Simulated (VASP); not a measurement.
# TiAs (P6_3/mmc) in VASP: notebook

The runs below take TiAs through single point, with PBEsol.

Everything below comes from runs of VASP 6.6.1. Logs are shortened: lines on timing, memory, paths and dates and some standing lists are left out, and cuts for length are marked.

### Step 1. The cell of the first run

The structure is hexagonal, space group P6_3/mmc (No. 194). The conventional cell has a = 3.709 Å, b = 3.709 Å, c = 5.890 Å, α = 90.00°, β = 90.00°, γ = 120.00°. Within 3.4 Å of Ti (site symmetry -3m) lie 6 As at 2.60 Å and 2 Ti at 2.95 Å. Within 3.4 Å of As (site symmetry -6m2) lie 6 Ti at 2.60 Å.

### Step 2. Single point, PBEsol (strained)

The input, INCAR:

```
SYSTEM = TiAs
ALGO     = Normal         ! electronic algorithm
EDIFF    = 1E-7           ! SCF threshold, eV
ENCUT    = 520            ! plane-wave cutoff, eV
GGA      = PS             ! functional
ISIF     = 2              ! what is computed and relaxed
ISMEAR   = 0              ! smearing method
LASPH    = .TRUE.         ! aspherical terms in the spheres
LCHARG   = .FALSE.        ! write CHGCAR
LREAL    = .FALSE.        ! projectors in reciprocal space
LWAVE    = .FALSE.        ! write WAVECAR
NBANDS   = 25             ! bands
NELM     = 100            ! most SCF steps
PREC     = Accurate       ! precision mode
SIGMA    = 0.1            ! smearing width, eV
```

The input, KPOINTS:

```
k-points
0
G
  15 15 8
  0 0 0
```

The input, POSCAR:

```
TiAs
1.0
    3.7090769741      0.0000000000      0.0000000000
   -1.8545384870      3.2121548842      0.0000000000
    0.0000000000      0.0000000000      5.8902428151
Ti As
2 2
Direct
    0.0000000000      0.0000000000      0.5000000000
    0.0000000000      0.0000000000      0.0000000000
    0.6666666700      0.3333333300      0.7500000000
    0.3333333300      0.6666666700      0.2500000000
```

Potentials or basis: VASP PAW PBE potentials, release 64 (Ti_sv, As).

Run with:

```sh
$ cat potpaw_PBE.64/Ti_sv/POTCAR potpaw_PBE.64/As/POTCAR > POTCAR
$ mpirun -np 1 vasp_std > vasp.out
```

OUTCAR:

```text
SYSTEM = TiAs
   EDIFF = 1E-7
   ENCUT = 520
   GGA = PS
   ISIF = 2
   ISMEAR = 0
   LASPH = .TRUE.
   LREAL = .FALSE.
   NELM = 100
   PREC = Accurate

 ion  position               nearest neighbor table
   1  0.000  0.000  0.500-   3 2.60   4 2.60   3 2.60   4 2.60   3 2.60   4 2.60
   2  0.000  0.000  0.000-   3 2.60   4 2.60   3 2.60   4 2.60   3 2.60   4 2.60
   3  0.667  0.333  0.750-   1 2.60   2 2.60   1 2.60   2 2.60   1 2.60   2 2.60
   4  0.333  0.667  0.250-   1 2.60   2 2.60   1 2.60   2 2.60   1 2.60   2 2.60

  LATTYP: Found a hexagonal cell.
 ALAT       =     3.7090769741
 C/A-ratio  =     1.5880616273

  Lattice vectors:

 A1 = (   3.7090769741,   0.0000000000,   0.0000000000)
 A2 = (  -1.8545384870,   3.2121548842,   0.0000000000)
 A3 = (   0.0000000000,   0.0000000000,   5.8902428151)

Analysis of symmetry for initial positions (statically):
=====================================================================
 Subroutine PRICEL returns:
 Original cell was already a primitive cell.

 Routine SETGRP: Setting up the symmetry group for a
 hexagonal supercell.

 Subroutine GETGRP returns: Found 24 space group operations
 (whereof 12 operations were pure point group operations)
 out of a pool of 24 trial point group operations.

The static configuration has the point symmetry D_3d.
 The point group associated with its full space group is D_6h.

Analysis of symmetry for dynamics (positions and initial velocities):
=====================================================================
 Subroutine PRICEL returns:
 Original cell was already a primitive cell.

 Routine SETGRP: Setting up the symmetry group for a
 hexagonal supercell.

 Subroutine GETGRP returns: Found 24 space group operations
 (whereof 12 operations were pure point group operations)
 out of a pool of 24 trial point group operations.

The dynamic configuration has the point symmetry D_3d.
 The point group associated with its full space group is D_6h.

 Subroutine INISYM returns: Found 24 space group operations
 (whereof 12 operations are pure point group operations),
 and found     1 'primitive' translations

----------------------------------------------------------------------------------------

                                     Primitive cell

  volume of cell :      70.1771

  direct lattice vectors                    reciprocal lattice vectors
     3.709076974  0.000000000  0.000000000     0.269608856  0.155658746  0.000000000
    -1.854538487  3.212154884  0.000000000     0.000000000  0.311317491  0.000000000
     0.000000000  0.000000000  5.890242815     0.000000000  0.000000000  0.169772288

  length of vectors
     3.709076974  3.709076974  5.890242815     0.311317491  0.311317491  0.169772288

  position of ions in fractional coordinates (direct lattice)
     0.000000000  0.000000000  0.500000000
     0.000000000  0.000000000  0.000000000
     0.666666670  0.333333330  0.750000000
     0.333333330  0.666666670  0.250000000

  ion indices of the primitive-cell ions
   primitive index   ion index
                 1           1
                 2           2
                 3           3
                 4           4

----------------------------------------------------------------------------------------

 KPOINTS: k-points

Automatic generation of k-mesh.
 Grid dimensions read from file:
 generate k-points for:   15   15    8

 Generating k-lattice:

  Cartesian coordinates                     Fractional coordinates (reciprocal lattice)
     0.017973924  0.010377250  0.000000000     0.066666667  0.000000000  0.000000000
     0.000000000  0.020754499  0.000000000     0.000000000  0.066666667  0.000000000
     0.000000000  0.000000000  0.021221536     0.000000000  0.000000000  0.125000000

  Length of vectors
     0.020754499  0.020754499  0.021221536

  Shift w.r.t. Gamma in fractional coordinates (k-lattice)
     0.000000000  0.000000000  0.000000000

 Subroutine IBZKPT returns following result:
 ===========================================

 Found    135 irreducible k-points:

 Following reciprocal coordinates:
            Coordinates               Weight
  0.000000  0.000000  0.000000      1.000000
  0.066667  0.000000  0.000000      6.000000
  0.133333  0.000000  0.000000      6.000000
  0.200000  0.000000  0.000000      6.000000
  0.266667  0.000000  0.000000      6.000000
  0.333333  0.000000  0.000000      6.000000
[... 16 lines left out ...]
  0.333333  0.200000  0.000000     12.000000
  0.400000  0.200000  0.000000      6.000000
 [... further k-points ...]
   k-points           NKPTS =    135   k-points in BZ     NKDIM =    135   number of bands    NBANDS=     25
   number of dos      NEDOS =    301   number of ions     NIONS =      4
   total plane-waves  NPLWV =  37632
   dimension x,y,z NGX =    28 NGY =   28 NGZ =   48
   dimension x,y,z NGXF=    56 NGYF=   56 NGZF=   96
   ions per type =               2   2
   NGX,Y,Z   is equivalent  to a cutoff of  12.55, 12.55, 13.55 a.u.
   NGXF,Y,Z  is equivalent  to a cutoff of  25.10, 25.10, 27.09 a.u.
 SYSTEM =  TiAs
   PREC   = accura    normal or accurate (medium, high low for compatibility)
   ISTART =      0    job   : 0-new  1-cont  2-samecut
   ICHARG =      2    charge: 1-file 2-atom 10-const
   ISPIN  =      1    spin polarized calculation?
   LNONCOLLINEAR =      F non collinear calculations
   LSORBIT =      F    spin-orbit coupling
   LASPH  =      T    aspherical Exc in radial PAW
   ENCUT  =  520.0 eV  38.22 Ry    6.18 a.u.   6.90  6.90 10.95*2*pi/ulx,y,z
   NELM   =    100;   NELMIN=  2; NELMDL= -5     # of ELM steps
   EDIFF  = 0.1E-06   stopping-criterion for ELM
   LREAL  =      F    real-space projection
   EDIFFG = 0.1E-05   stopping-criterion for IOM
   NSW    =      0    number of steps for IOM
   IBRION =     -1    ionic relax: 0-MD 1-quasi-New 2-CG
   NFREE  =      0    steps in history (QN), initial steepest desc. (CG)
   ISIF   =      2    stress and relaxation
   ISYM   =      2    0-nonsym 1-usesym 2-fastsym
   POTIM  = 0.5000    time-step for ionic-motion
   TEBEG  =    0.0;   TEEND  =   0.0 temperature during run
   PSTRESS=    0.0 pullay stress
   NELECT =      34.0000    total number of electrons
   NUPDOWN=      -1.0000    fix difference up-down
   EMIN   =  10.00;   EMAX   =-10.00  energy-range for DOS
   EFERMI =   0.00;   METHOD = LEGACY
   ISMEAR =     0;   SIGMA  =   0.10  broadening in eV -4-tet -1-fermi 0-gaus
   EFERMI_NEDOS =   21; number of points for ismear=-14 and -15
   IALGO  =     38    algorithm
   IMIX   =      4    mixing-type and parameters
     AMIX     =   0.40;   BMIX     =  1.00
     AMIX_MAG =   1.60;   BMIX_MAG =  1.00
  volume/ion in A,a.u.               =      17.54       118.39
  Fermi-wavevector in a.u.,A,eV,Ry     =   1.285788  2.429787 22.493835  1.653250
  Thomas-Fermi vector in A             =   2.417901
   LORBIT       =      0    0 simple, 1 ext, 2 COOP (PROOUT), +10 PAW based schemes
   GGA     = PS    functional components
   LHFCALC =     F    Hartree Fock is set to
   AEXX    =    0.0000 exact exchange contribution
   IVDW    =     0    specifies the selected vdW correction
   LEPSILON=     F    determine dielectric tensor
   LRPA    =     F    only Hartree local field effects (RPA)
 non-spin polarized calculation
 Gauss-broadening in eV      SIGMA  =   0.10
  energy-cutoff  :      520.00
  volume of cell :       70.18
 maximum number of plane-waves:      1905
 NGX is ok and might be reduce to    28
   NGX = 13   NGY = 13   NGZ = 21

 number of electron      34.0000001 magnetization

 Free energy of the ion-electron system (eV)
  ---------------------------------------------------
  ext. energy  EPLUGINS =         0.00000000
  ---------------------------------------------------
  free energy    TOTEN  =       -30.70300637 eV

  energy without entropy =      -30.68886245  energy(sigma->0) =      -30.69593441

 E-fermi :   7.5746     XC(G=0): -11.2526

 val. band max:        7.5701392798   @ k =   0.0667   0.0000   0.0000
 cond. band min:       7.5828414140   @ k =   0.2667   0.2000   0.5000
 fundamental gap:      0.0127021342
 Fermi energy:         7.5746276207

 k-point     1 :       0.0000    0.0000    0.0000
  band No.  band energies     occupation
      1     -49.5071      2.00000
      2     -49.4702      2.00000
      3     -25.9367      2.00000
      4     -25.9367      2.00000
      5     -25.9056      2.00000
      6     -25.8984      2.00000
[... 17 lines left out ...]
     24      10.9464      0.00000
     25      11.6294      0.00000

 k-point     2 :       0.0667    0.0000    0.0000
  band No.  band energies     occupation
      1     -49.5069      2.00000
      2     -49.4700      2.00000
      3     -25.9395      2.00000
      4     -25.9374      2.00000
      5     -25.9048      2.00000
      6     -25.9006      2.00000
[... 17 lines left out ...]
     24      10.9306      0.00000
     25      11.6104      0.00000

 k-point     3 :       0.1333    0.0000    0.0000
  band No.  band energies     occupation
      1     -49.5064      2.00000
      2     -49.4695      2.00000
      3     -25.9474      2.00000
      4     -25.9392      2.00000
      5     -25.9069      2.00000
      6     -25.9027      2.00000
[... 17 lines left out ...]
     24      10.8804      0.00000
     25      11.3870      0.00000

 k-point     4 :       0.2000    0.0000    0.0000
  band No.  band energies     occupation
      1     -49.5055      2.00000
      2     -49.4688      2.00000
      3     -25.9589      2.00000
      4     -25.9420      2.00000
      5     -25.9162      2.00000
      6     -25.9023      2.00000
[... 17 lines left out ...]
     24      10.8705      0.00000
     25      10.9393      0.00000
[... 477 lines left out ...]
 k-point    22 :       0.2667    0.2000    0.0000
  band No.  band energies     occupation
      1     -49.5029      2.00000
      2     -49.4663      2.00000
      3     -25.9879      2.00000
      4     -25.9602      2.00000
      5     -25.9393      2.00000
      6     -25.9165      2.00000
[... 17 lines left out ...]
     24      10.5230      0.00000
     25      11.3187      0.00000

 k-point    23 :       0.3333    0.2000    0.0000
  band No.  band energies     occupation
      1     -49.5024      2.00000
      2     -49.4659      2.00000
      3     -25.9917      2.00000
      4     -25.9642      2.00000
      5     -25.9422      2.00000
      6     -25.9197      2.00000
[... 17 lines left out ...]
     24      10.6387      0.00000
     25      11.1676      0.00000

 k-point    24 :       0.4000    0.2000    0.0000
  band No.  band energies     occupation
      1     -49.5023      2.00000
      2     -49.4658      2.00000
      3     -25.9929      2.00000
      4     -25.9657      2.00000
      5     -25.9432      2.00000
      6     -25.9209      2.00000
[... 17 lines left out ...]
     24      10.7725      0.00000
     25      11.0182      0.00000

 [... further k-points ...]

------------------------ aborting loop because EDIFF is reached ----------------------------------------

  FORCE on cell =-STRESS in cart. coord.  units (eV):
  Direction    XX          YY          ZZ          XY          YZ          ZX
  --------------------------------------------------------------------------------------
  -------------------------------------------------------------------------------------
  Total       -1.4780682     -1.4780682      0.3130487     -0.0000000      0.0000000     -0.0000000
  in kB      -33.7450088    -33.7450088      7.1470516     -0.0000000      0.0000000     -0.0000000
  external PRESSURE =     -20.1143220 kB  Pullay stress =       0.0000000 kB

 VOLUME and BASIS-vectors are now :
 -----------------------------------------------------------------------------
  energy-cutoff  :      520.00
  volume of cell :       70.18
      direct lattice vectors                 reciprocal lattice vectors
     3.709076974  0.000000000  0.000000000     0.269608856  0.155658746  0.000000000
    -1.854538487  3.212154884  0.000000000     0.000000000  0.311317491  0.000000000
     0.000000000  0.000000000  5.890242815     0.000000000  0.000000000  0.169772288

 POSITION                                       TOTAL-FORCE (eV/Angst)
 -----------------------------------------------------------------------------------
      0.00000      0.00000      2.94512         0.000000      0.000000      0.000000
      0.00000      0.00000      0.00000         0.000000      0.000000      0.000000
      1.85454      1.07072      4.41768        -0.000000      0.000000      0.000000
     -0.00000      2.14144      1.47256         0.000000     -0.000000     -0.000000
 -----------------------------------------------------------------------------------
    total drift:                               -0.000000      0.000000      0.000000

  FREE ENERGIE OF THE ION-ELECTRON SYSTEM (eV)
  ---------------------------------------------------
  free  energy   TOTEN  =       -30.7030063672 eV

  energy  without entropy=      -30.6888624470  energy(sigma->0) =      -30.69593441
```

Run time: 2.9 min. Hardware: 1 thread of Intel Xeon Platinum 8375C at 2.90GHz (Ice Lake), shared host; peak memory 0.33 GiB.

Results:

```yaml
Free_energy: -30.7030 eV
Pressure: -2.0 GPa
Band_gap_on_the_k_mesh: zero (bands 17 and 18 overlap by 0.66 eV)
```

Stress tensor (GPa, compression positive):
```
-3.37  0.00  0.00
 0.00 -3.37  0.00
 0.00  0.00  0.71
```

Caveat: the cell differs from its parent crystal (strained); the PAW data sets were made with another functional, which shifts forces and pressure a little.

### Step 3. Single point, PBEsol (strained)

The input, INCAR:

```
SYSTEM = TiAs
ALGO = Normal
EDIFF = 1E-6
ENCUT = 520
GGA = PS
ISIF = 2
ISMEAR = 0
LASPH = .True.
LCHARG = .True.
LELF = .True.
LREAL = .False.
LVHAR = .True.
LWAVE = .False.
NBANDS = 25
NELM = 100
PREC = Accurate
SIGMA = 0.1
```

The input, KPOINTS:

```
k-points
0
Gamma
  15 15 8
  0 0 0
```

The input, POSCAR:

```
TiAs
1.0
    3.6446368909      0.0000000000      0.0000000000
   -1.8223184455      3.1563481351      0.0000000000
    0.0000000000      0.0000000000      6.5076084500
Ti As
2 2
Direct
    0.0000000000      0.0000000000      0.5000000000
    0.0000000000      0.0000000000      0.0000000000
    0.6666666700      0.3333333300      0.7500000000
    0.3333333300      0.6666666700      0.2500000000
```

Potentials or basis: VASP PAW PBE potentials, release 64 (Ti_sv, As).

Run with:

```sh
$ cat potpaw_PBE.64/Ti_sv/POTCAR potpaw_PBE.64/As/POTCAR > POTCAR
$ mpirun -np 1 vasp_std > vasp.out
```

Run time: 2.8 min. Hardware: 1 thread of Intel Xeon Platinum 8375C at 2.90GHz (Ice Lake), shared host; peak memory 0.35 GiB.

The run converged. Its results:

```
Free energy            : -30.4817 eV
Pressure               : -10.2 GPa
Band gap on the k mesh : zero (bands 17 and 18 overlap by 1.05 eV)
```

Stress tensor (GPa, compression positive):
```
 -8.44   0.00   0.00
  0.00  -8.44   0.00
  0.00   0.00 -13.70
```

Levels at points of the mesh, in eV from the Fermi level:
```
           k point  band 13  band 14  band 15  band 16  band 17  band 18  band 19  band 20  band 21  band 22
(0.00, 0.00, 0.00)    -2.24    -1.20     0.00     0.00     0.08     0.08     0.11     1.13     1.13     1.26
(0.00, 0.00, 0.50)    -1.51    -1.51    -1.51    -1.51     0.49     0.49     0.49     0.49     0.88     0.88
```

Caveat: the cell differs from its parent crystal (strained); the PAW data sets were made with another functional, which shifts forces and pressure a little.
